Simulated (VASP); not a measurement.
# Lu2CdS4 (Fd-3m) in VASP: single point with r2SCAN

Aim: the single point of Lu2CdS4 with r2SCAN.

Everything below comes from runs of VASP 6.6.1. Logs are shortened: lines on timing, memory, paths and dates and some standing lists are left out, and cuts for length are marked.

## 1. The cell of the first run

The structure is cubic, space group Fd-3m (No. 227). Conventional cell: a = 11.207 Å, b = 11.207 Å, c = 11.207 Å, α = 90.00°, β = 90.00°, γ = 90.00°. Lu (site symmetry -3m) has 6 S at 2.71 Å within 3.6 Å. Within 3.4 Å of Cd (site symmetry -43m) lie 4 S at 2.60 Å. Within 3.4 Å of S (site symmetry 3m) lie 1 Cd at 2.60 Å and 3 Lu at 2.71 Å.

## 2. Single point, r2SCAN

The input, POSCAR:

```
Lu2CdS4
1.0
    0.0000000000      5.6032603400      5.6032603400
    5.6032603400      0.0000000000      5.6032603400
    5.6032603400      5.6032603400      0.0000000000
Lu Cd S
4 2 8
Direct
    0.6250000000      0.6250000000      0.6250000000
    0.1250000000      0.6250000000      0.6250000000
    0.6250000000      0.6250000000      0.1250000000
    0.6250000000      0.1250000000      0.6250000000
    0.0000000000      0.0000000000      0.0000000000
    0.2500000000      0.2500000000      0.2500000000
    0.3837599229      0.3837599229      0.3837599229
    0.4012797687      0.8662400771      0.8662400771
    0.3837599229      0.3837599229      0.8487202313
    0.8662400771      0.4012797687      0.8662400771
    0.8487202313      0.3837599229      0.3837599229
    0.8662400771      0.8662400771      0.8662400771
    0.3837599229      0.8487202313      0.3837599229
    0.8662400771      0.8662400771      0.4012797687
```

The input, INCAR.step1:

```
SYSTEM = Lu2CdS4
PREC     = Accurate       ! precision mode
ENCUT    = 520            ! plane-wave cutoff, eV
ISMEAR   = -1             ! smearing method
SIGMA    = 0.02           ! smearing width, eV
LREAL    = .FALSE.        ! projectors in reciprocal space
LASPH    = .TRUE.         ! aspherical terms in the spheres
NELM     = 80             ! most SCF steps
NBANDS   = 99             ! bands
GGA      = PE             ! functional
ALGO     = Normal         ! electronic algorithm
EDIFF    = 1E-4           ! SCF threshold, eV
LWAVE    = .TRUE.         ! write WAVECAR
LCHARG   = .FALSE.        ! write CHGCAR
KPAR     = 4
```

The input, INCAR.step2:

```
SYSTEM = Lu2CdS4
PREC     = Accurate       ! precision mode
ENCUT    = 520            ! plane-wave cutoff, eV
EDIFF    = 1E-7           ! SCF threshold, eV
ISMEAR   = -1             ! smearing method
SIGMA    = 0.02           ! smearing width, eV
LREAL    = .FALSE.        ! projectors in reciprocal space
LASPH    = .TRUE.         ! aspherical terms in the spheres
NELM     = 80             ! most SCF steps
ALGO     = Normal         ! electronic algorithm
ISIF     = 2              ! what is computed and relaxed
LWAVE    = .FALSE.        ! write WAVECAR
LCHARG   = .TRUE.         ! write CHGCAR
METAGGA  = R2SCAN         ! meta-GGA
LMIXTAU  = .TRUE.       
LVHAR    = .TRUE.       
NBANDS   = 99             ! bands
ISTART   = 1            
KPAR     = 4
```

The input, KPOINTS:

```
Automatic mesh
0
G
  6 6 6
  0 0 0
```

Potentials or basis: VASP PAW PBE potentials, release 64 (Lu, Cd, S).

The run is started by

```bash
> cat potpaw_PBE.64/Lu/POTCAR potpaw_PBE.64/Cd/POTCAR potpaw_PBE.64/S/POTCAR > POTCAR
> cp INCAR.step1 INCAR
> mpirun -np 4 vasp_std > vasp.out
> cp INCAR.step2 INCAR
> mpirun -np 4 vasp_std > vasp.out
```

OUTCAR:

```text
SYSTEM = Lu2CdS4
   PREC = Accurate
   ENCUT = 520
   EDIFF = 1E-7
   ISMEAR = -1
   LREAL = .FALSE.
   LASPH = .TRUE.
   NELM = 80
   ISIF = 2
   METAGGA = R2SCAN
   ISTART = 1

 ion  position               nearest neighbor table
   1  0.625  0.625  0.625-   8 2.71   9 2.71  10 2.71  11 2.71  13 2.71  14 2.71
   2  0.125  0.625  0.625-   9 2.71  10 2.71  13 2.71  14 2.71   7 2.71  12 2.71
   3  0.625  0.625  0.125-   8 2.71  10 2.71  11 2.71  13 2.71  12 2.71   7 2.71
   4  0.625  0.125  0.625-   8 2.71   9 2.71  11 2.71  14 2.71  12 2.71   7 2.71
   5  0.000  0.000  0.000-  12 2.60  10 2.60   8 2.60  14 2.60
   6  0.250  0.250  0.250-   7 2.60   9 2.60  11 2.60  13 2.60
   7  0.384  0.384  0.384-   6 2.60   3 2.71   4 2.71   2 2.71
   8  0.401  0.866  0.866-   5 2.60   4 2.71   3 2.71   1 2.71
   9  0.384  0.384  0.849-   6 2.60   4 2.71   2 2.71   1 2.71
  10  0.866  0.401  0.866-   5 2.60   3 2.71   2 2.71   1 2.71
  11  0.849  0.384  0.384-   6 2.60   4 2.71   3 2.71   1 2.71
  12  0.866  0.866  0.866-   5 2.60   3 2.71   4 2.71   2 2.71
  13  0.384  0.849  0.384-   6 2.60   3 2.71   2 2.71   1 2.71
  14  0.866  0.866  0.401-   5 2.60   4 2.71   2 2.71   1 2.71

  LATTYP: Found a face centered cubic cell.
 ALAT       =    11.2065206800

  Lattice vectors:

 A1 = (   0.0000000000,   5.6032603400,   5.6032603400)
 A2 = (   5.6032603400,   0.0000000000,   5.6032603400)
 A3 = (   5.6032603400,   5.6032603400,   0.0000000000)

Analysis of symmetry for initial positions (statically):
=====================================================================
 Subroutine PRICEL returns:
 Original cell was already a primitive cell.

 Routine SETGRP: Setting up the symmetry group for a
 face centered cubic supercell.

 Subroutine GETGRP returns: Found 48 space group operations
 (whereof 24 operations were pure point group operations)
 out of a pool of 48 trial point group operations.

The static configuration has the point symmetry T_d .
 The point group associated with its full space group is O_h .

Analysis of symmetry for dynamics (positions and initial velocities):
=====================================================================
 Subroutine PRICEL returns:
 Original cell was already a primitive cell.

 Routine SETGRP: Setting up the symmetry group for a
 face centered cubic supercell.

 Subroutine GETGRP returns: Found 48 space group operations
 (whereof 24 operations were pure point group operations)
 out of a pool of 48 trial point group operations.

The dynamic configuration has the point symmetry T_d .
 The point group associated with its full space group is O_h .

 Subroutine INISYM returns: Found 48 space group operations
 (whereof 24 operations are pure point group operations),
 and found     1 'primitive' translations

----------------------------------------------------------------------------------------

                                     Primitive cell

  volume of cell :     351.8458

  direct lattice vectors                    reciprocal lattice vectors
     0.000000000  5.603260340  5.603260340    -0.089233762  0.089233762  0.089233762
     5.603260340  0.000000000  5.603260340     0.089233762 -0.089233762  0.089233762
     5.603260340  5.603260340  0.000000000     0.089233762  0.089233762 -0.089233762

  length of vectors
     7.924206766  7.924206766  7.924206766     0.154557410  0.154557410  0.154557410

  position of ions in fractional coordinates (direct lattice)
     0.625000000  0.625000000  0.625000000
     0.125000000  0.625000000  0.625000000
     0.625000000  0.625000000  0.125000000
     0.625000000  0.125000000  0.625000000
     0.000000000  0.000000000  0.000000000
     0.250000000  0.250000000  0.250000000
     0.383759923  0.383759923  0.383759923
     0.401279769  0.866240077  0.866240077
     0.383759923  0.383759923  0.848720231
     0.866240077  0.401279769  0.866240077
     0.848720231  0.383759923  0.383759923
     0.866240077  0.866240077  0.866240077
     0.383759923  0.848720231  0.383759923
     0.866240077  0.866240077  0.401279769

  ion indices of the primitive-cell ions
   primitive index   ion index
                 1           1
                 2           2
                 3           3
                 4           4
                 5           5
                 6           6
                 7           7
                 8           8
                 9           9
                10          10
                11          11
                12          12
                13          13
                14          14

----------------------------------------------------------------------------------------

 KPOINTS: Automatic mesh

Automatic generation of k-mesh.
 Grid dimensions read from file:
 generate k-points for:    6    6    6

 Generating k-lattice:

  Cartesian coordinates                     Fractional coordinates (reciprocal lattice)
    -0.014872294  0.014872294  0.014872294     0.166666667  0.000000000  0.000000000
     0.014872294 -0.014872294  0.014872294     0.000000000  0.166666667  0.000000000
     0.014872294  0.014872294 -0.014872294     0.000000000  0.000000000  0.166666667

  Length of vectors
     0.025759568  0.025759568  0.025759568

  Shift w.r.t. Gamma in fractional coordinates (k-lattice)
     0.000000000  0.000000000  0.000000000

 Subroutine IBZKPT returns following result:
 ===========================================

 Found     16 irreducible k-points:

 Following reciprocal coordinates:
            Coordinates               Weight
  0.000000  0.000000  0.000000      1.000000
  0.166667  0.000000  0.000000      8.000000
  0.333333  0.000000  0.000000      8.000000
  0.500000  0.000000  0.000000      4.000000
  0.166667  0.166667  0.000000      6.000000
  0.333333  0.166667  0.000000     24.000000
[... 8 lines left out ...]
 -0.333333  0.333333  0.166667     24.000000
 -0.333333  0.500000  0.166667     12.000000
   k-points           NKPTS =     16   k-points in BZ     NKDIM =     16   number of bands    NBANDS=     99
   number of dos      NEDOS =    301   number of ions     NIONS =     14
   total plane-waves  NPLWV = 216000
   dimension x,y,z NGX =    60 NGY =   60 NGZ =   60
   dimension x,y,z NGXF=   120 NGYF=  120 NGZF=  120
   ions per type =               4   2   8
   NGX,Y,Z   is equivalent  to a cutoff of  12.59, 12.59, 12.59 a.u.
   NGXF,Y,Z  is equivalent  to a cutoff of  25.18, 25.18, 25.18 a.u.
 SYSTEM =  Lu2CdS4
   PREC   = accura    normal or accurate (medium, high low for compatibility)
   ISTART =      1    job   : 0-new  1-cont  2-samecut
   ICHARG =      0    charge: 1-file 2-atom 10-const
   ISPIN  =      1    spin polarized calculation?
   LNONCOLLINEAR =      F non collinear calculations
   LSORBIT =      F    spin-orbit coupling
   LASPH  =      T    aspherical Exc in radial PAW
   ENCUT  =  520.0 eV  38.22 Ry    6.18 a.u.  14.73 14.73 14.73*2*pi/ulx,y,z
   NELM   =     80;   NELMIN=  2; NELMDL=  0     # of ELM steps
   EDIFF  = 0.1E-06   stopping-criterion for ELM
   LREAL  =      F    real-space projection
   EDIFFG = 0.1E-05   stopping-criterion for IOM
   NSW    =      0    number of steps for IOM
   IBRION =     -1    ionic relax: 0-MD 1-quasi-New 2-CG
   NFREE  =      0    steps in history (QN), initial steepest desc. (CG)
   ISIF   =      2    stress and relaxation
   ISYM   =      2    0-nonsym 1-usesym 2-fastsym
   POTIM  = 0.5000    time-step for ionic-motion
   TEBEG  =    0.0;   TEEND  =   0.0 temperature during run
   PSTRESS=    0.0 pullay stress
   NELECT =     172.0000    total number of electrons
   NUPDOWN=      -1.0000    fix difference up-down
   EMIN   =  10.00;   EMAX   =-10.00  energy-range for DOS
   EFERMI =   0.00;   METHOD = LEGACY
   ISMEAR =    -1;   SIGMA  =   0.02  broadening in eV -4-tet -1-fermi 0-gaus
   EFERMI_NEDOS =   21; number of points for ismear=-14 and -15
   IALGO  =     38    algorithm
   IMIX   =      4    mixing-type and parameters
     AMIX     =   0.40;   BMIX     =  1.00
     AMIX_MAG =   1.60;   BMIX_MAG =  1.00
  volume/ion in A,a.u.               =      25.13       169.60
  Fermi-wavevector in a.u.,A,eV,Ry     =   1.289635  2.437057 22.628648  1.663159
  Thomas-Fermi vector in A             =   2.421516
   LORBIT       =      0    0 simple, 1 ext, 2 COOP (PROOUT), +10 PAW based schemes
   METAGGA = R2SCAN    functional components
   LHFCALC =     F    Hartree Fock is set to
   AEXX    =    0.0000 exact exchange contribution
   IVDW    =     0    specifies the selected vdW correction
   LEPSILON=     F    determine dielectric tensor
   LRPA    =     F    only Hartree local field effects (RPA)
 non-spin polarized calculation
  energy-cutoff  :      520.00
  volume of cell :      351.85
 maximum number of plane-waves:      9528
   NGX = 29   NGY = 29   NGZ = 29

 number of electron     171.9999976 magnetization

 Free energy of the ion-electron system (eV)
  ---------------------------------------------------
  ext. energy  EPLUGINS =         0.00000000
  ---------------------------------------------------
  free energy    TOTEN  =      -283.18487333 eV

  energy without entropy =     -283.18487333  energy(sigma->0) =     -283.18487333

 E-fermi :   1.7730     XC(G=0): -10.0099

 val. band max:        1.2966441809   @ k =   0.0000   0.0000   0.0000
 cond. band min:       2.8972256994   @ k =   0.0000   0.0000   0.0000
 fundamental gap:      1.6005815185
 Fermi energy:         1.7729828382

 k-point     1 :       0.0000    0.0000    0.0000
  band No.  band energies     occupation
      1     -55.3855      2.00000
      2     -55.3824      2.00000
      3     -55.3824      2.00000
      4     -55.3824      2.00000
      5     -25.5215      2.00000
      6     -25.4455      2.00000
[... 90 lines left out ...]
     97       6.3711      0.00000
     98       7.3485      0.00000

 k-point     2 :       0.1667    0.0000    0.0000
  band No.  band energies     occupation
      1     -55.3854      2.00000
      2     -55.3826      2.00000
      3     -55.3824      2.00000
      4     -55.3824      2.00000
      5     -25.5155      2.00000
      6     -25.4440      2.00000
[... 1403 lines left out ...]
     97       6.7118      0.00000
     98       6.8101      0.00000

 k-point    16 :      -0.3333    0.5000    0.1667
  band No.  band energies     occupation
      1     -55.3840      2.00000
      2     -55.3840      2.00000
      3     -55.3824      2.00000
      4     -55.3824      2.00000
      5     -25.4651      2.00000
      6     -25.4650      2.00000
[... 90 lines left out ...]
     97       6.6609      0.00000
     98       6.6611      0.00000
 [bands above 98 left out]

------------------------ aborting loop because EDIFF is reached ----------------------------------------

  FORCE on cell =-STRESS in cart. coord.  units (eV):
  Direction    XX          YY          ZZ          XY          YZ          ZX
  --------------------------------------------------------------------------------------
  -------------------------------------------------------------------------------------
  Total       -5.1569505     -5.1569505     -5.1569505     -0.0000000      0.0000000      0.0000000
  in kB      -23.4828686    -23.4828686    -23.4828686     -0.0000000      0.0000000      0.0000000
  external PRESSURE =     -23.4828686 kB  Pullay stress =       0.0000000 kB

 VOLUME and BASIS-vectors are now :
 -----------------------------------------------------------------------------
  energy-cutoff  :      520.00
  volume of cell :      351.85
      direct lattice vectors                 reciprocal lattice vectors
     0.000000000  5.603260340  5.603260340    -0.089233762  0.089233762  0.089233762
     5.603260340  0.000000000  5.603260340     0.089233762 -0.089233762  0.089233762
     5.603260340  5.603260340  0.000000000     0.089233762  0.089233762 -0.089233762

 POSITION                                       TOTAL-FORCE (eV/Angst)
 -----------------------------------------------------------------------------------
      7.00408      7.00408      7.00408         0.000000     -0.000000     -0.000000
      7.00408      4.20245      4.20245         0.000000     -0.000000     -0.000000
      4.20245      4.20245      7.00408         0.000000     -0.000000     -0.000000
      4.20245      7.00408      4.20245         0.000000     -0.000000     -0.000000
      0.00000      0.00000      0.00000         0.000000     -0.000000     -0.000000
      2.80163      2.80163      2.80163         0.000000     -0.000000     -0.000000
      4.30061      4.30061      4.30061        -0.006729     -0.006729     -0.006729
      9.70754      7.10224      7.10224         0.006729     -0.006729     -0.006729
      6.90591      6.90591      4.30061         0.006729      0.006729     -0.006729
      7.10224      9.70754      7.10224        -0.006729      0.006729     -0.006729
      4.30061      6.90591      6.90591        -0.006729      0.006729      0.006729
      9.70754      9.70754      9.70754         0.006729      0.006729      0.006729
      6.90591      4.30061      6.90591         0.006729     -0.006729      0.006729
      7.10224      7.10224      9.70754        -0.006729     -0.006729      0.006729
 -----------------------------------------------------------------------------------
    total drift:                               -0.000000      0.000000      0.000000

  FREE ENERGIE OF THE ION-ELECTRON SYSTEM (eV)
  ---------------------------------------------------
  free  energy   TOTEN  =      -283.1848733317 eV

  energy  without entropy=     -283.1848733317  energy(sigma->0) =     -283.18487333
```

Wall time 13 min (4 MPI ranks of Intel Xeon Platinum 8559C (Emerald Rapids), shared host); peak memory 0.88 GiB.

What came out:

```yaml
Free_energy: -283.1849 eV
Pressure: -2.3 GPa
Largest_force: 0.012 eV/Å
Band_gap_on_the_k_mesh: 1.60 eV
```

Forces in eV/Å, atoms in the order of the input:
```
Lu   0.000  0.000  0.000
Lu   0.000  0.000  0.000
Lu   0.000  0.000  0.000
Lu   0.000  0.000  0.000
Cd   0.000  0.000  0.000
Cd   0.000  0.000  0.000
S   -0.007 -0.007 -0.007
S    0.007 -0.007 -0.007
S    0.007  0.007 -0.007
S   -0.007  0.007 -0.007
S   -0.007  0.007  0.007
S    0.007  0.007  0.007
S    0.007 -0.007  0.007
S   -0.007 -0.007  0.007
```

Caveat: the PAW data sets were made with another functional, which shifts forces and pressure a little; spin-orbit coupling is left out, which moves the levels of the heavy elements. r2SCAN opens gaps a little over a GGA but as a rule still falls short of measured ones.
